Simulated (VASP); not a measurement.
# CdTe: convergence, mode Grüneisen parameters at the zone centre

CdTe, F-43m (no. 216), 2 atoms in the cell. PBEsol, mode Grueneisen parameters; PAW potentials Te, Cd (PBE set). VASP 6.6.1.

Wanted: mode Grüneisen parameters within 0.05.

Geometry: relaxed with this functional.

The series start from Volume step (share): 0.01; Plane-wave cutoff (eV): 360; k mesh: 6x6x6; SCF threshold (eV): 1e-7; Precision mode: Accurate. Each series keeps the choices made before it, and each single choice may use up half of a tolerance. Times cover all steps of a run.

## Volume step (share)

| Volume step (share) | Mode Grüneisen parameters, largest deviation | Time (s) |
|---|---|---|
| 0.01 | 0.000 | 87 |
| 0.003 | 0.013 | 83 |
| 0.03 | 0.012 | 89 |
| 0.06 | 0.032 | 87 |

Chosen: 0.01; no other choice that stays within half of the tolerance saves 30 % of the time.

## Plane-wave cutoff (eV)

| Plane-wave cutoff (eV) | Mode Grüneisen parameters, largest deviation | Time (s) |
|---|---|---|
| 280 | 0.107 | 77 |
| 320 | 0.112 | 73 |
| 360 | 0.100 | 87 |
| 410 | 0.109 | 96 |
| 500 (reference) | 0.000 | 127 |

Chosen: 500; the next looser run is off by more than half of the tolerance, so convergence isn't shown beyond this value.

## k mesh

| k mesh | Mode Grüneisen parameters, largest deviation | Time (s) |
|---|---|---|
| 4x4x4 | 0.023 | 84 |
| 6x6x6 | 0.004 | 127 |
| 8x8x8 (reference) | 0.000 | 224 |

Chosen: 4x4x4, the loosest value from which every tighter one stays within half of the tolerance.

## SCF threshold (eV)

| SCF threshold (eV) | Mode Grüneisen parameters, largest deviation | Time (s) |
|---|---|---|
| 0.001 | 0.293 | 48 |
| 0.0001 | 0.126 | 51 |
| 1e-5 | 0.001 | 62 |
| 1e-7 (reference) | 0.000 | 84 |

Chosen: 1e-5.

## Precision mode

| Precision mode | Mode Grüneisen parameters, largest deviation | Time (s) |
|---|---|---|
| Accurate | 0.000 | 62 |
| Normal | 0.115 | 42 |
| Single | 0.040 | 43 |

Chosen: Accurate.

## All choices together

| Input | Mode Grüneisen parameters, largest deviation | Time (s) |
|---|---|---|
| program defaults, k mesh 4x4x4 (naive) | 0.036 | 16 |
| chosen settings | 0.024 | 62 |
| reference settings throughout | 0.000 | 224 |

The chosen settings stay within the tolerance of the reference run, but the reference itself isn't shown to be converged in: Plane-wave cutoff (eV).

Values of the reference run: Mode Grüneisen parameters: 1.754, 1.754, 1.754.

## The input

INCAR:
```
SYSTEM = CdTe
  PREC = Accurate
  ENCUT = 500
  EDIFF = 1E-5
  ISMEAR = 0
  SIGMA = 0.02
  LREAL = .FALSE.
  LASPH = .TRUE.
  ALGO = Normal
  NELM = 120
  LWAVE = .FALSE.
  LCHARG = .FALSE.
  GGA = PS
  KPAR = 2
  IBRION = 6
  NFREE = 2
  POTIM = 0.015
  NSW = 1
  ISIF = 2
```

KPOINTS:
```
Automatic mesh
0
Gamma
  4 4 4
  0 0 0
```

POSCAR.step1:
```
CdTe
 1.0000000000000000
    -0.0000000000000000    3.2380734752415083    3.2380734752415083
     3.2380734752415083    0.0000000000000000    3.2380734752415083
     3.2380734752415083    3.2380734752415083    0.0000000000000000
 Te  Cd
   1   1
Direct
  0.7500000000000002  0.7500000000000000  0.7499999999999997
  0.0000000000000000  0.0000000000000000 -0.0000000000000000
```

POSCAR.step2:
```
CdTe
 1.0000000000000000
    -0.0000000000000000    3.2489395750523471    3.2489395750523471
     3.2489395750523471    0.0000000000000000    3.2489395750523471
     3.2489395750523471    3.2489395750523471    0.0000000000000000
 Te  Cd
   1   1
Direct
  0.7500000000000002  0.7499999999999999  0.7499999999999998
  0.0000000000000000  0.0000000000000000 -0.0000000000000000
```

POSCAR.step3:
```
CdTe
 1.0000000000000000
    -0.0000000000000000    3.2597334735317856    3.2597334735317856
     3.2597334735317856    0.0000000000000000    3.2597334735317856
     3.2597334735317856    3.2597334735317856    0.0000000000000000
 Te  Cd
   1   1
Direct
  0.7500000000000001  0.7500000000000001  0.7499999999999999
  0.0000000000000000  0.0000000000000000 -0.0000000000000000
```

Commands (each step's output is kept before the next begins):
```
cat potpaw_PBE.64/Te/POTCAR potpaw_PBE.64/Cd/POTCAR > POTCAR
cp POSCAR.step1 POSCAR
mpirun -np 2 vasp_std > vasp.out
rm WAVECAR CHG
cp POSCAR.step2 POSCAR
mpirun -np 2 vasp_std > vasp.out
rm WAVECAR CHG
cp POSCAR.step3 POSCAR
mpirun -np 2 vasp_std > vasp.out
```

The naive input happens to agree within the tolerance here, in 16 s.

Limits: the long-range field of polar modes isn't in these frequencies, so the longitudinal modes come out as transverse ones; differences of forces, stresses or dipoles magnify SCF noise, so a threshold of 1e-7 eV is safer than a looser one that happens to pass; the cell was relaxed beforehand at a higher cutoff and on a dense mesh; whether these settings would do for relaxing it wasn't tried.

The chosen input took VASP 6.6.1 62 s on 2 cores (Intel Xeon Platinum 8259CL @ 2.50GHz (Skylake/Cascade Lake)), a shared host.
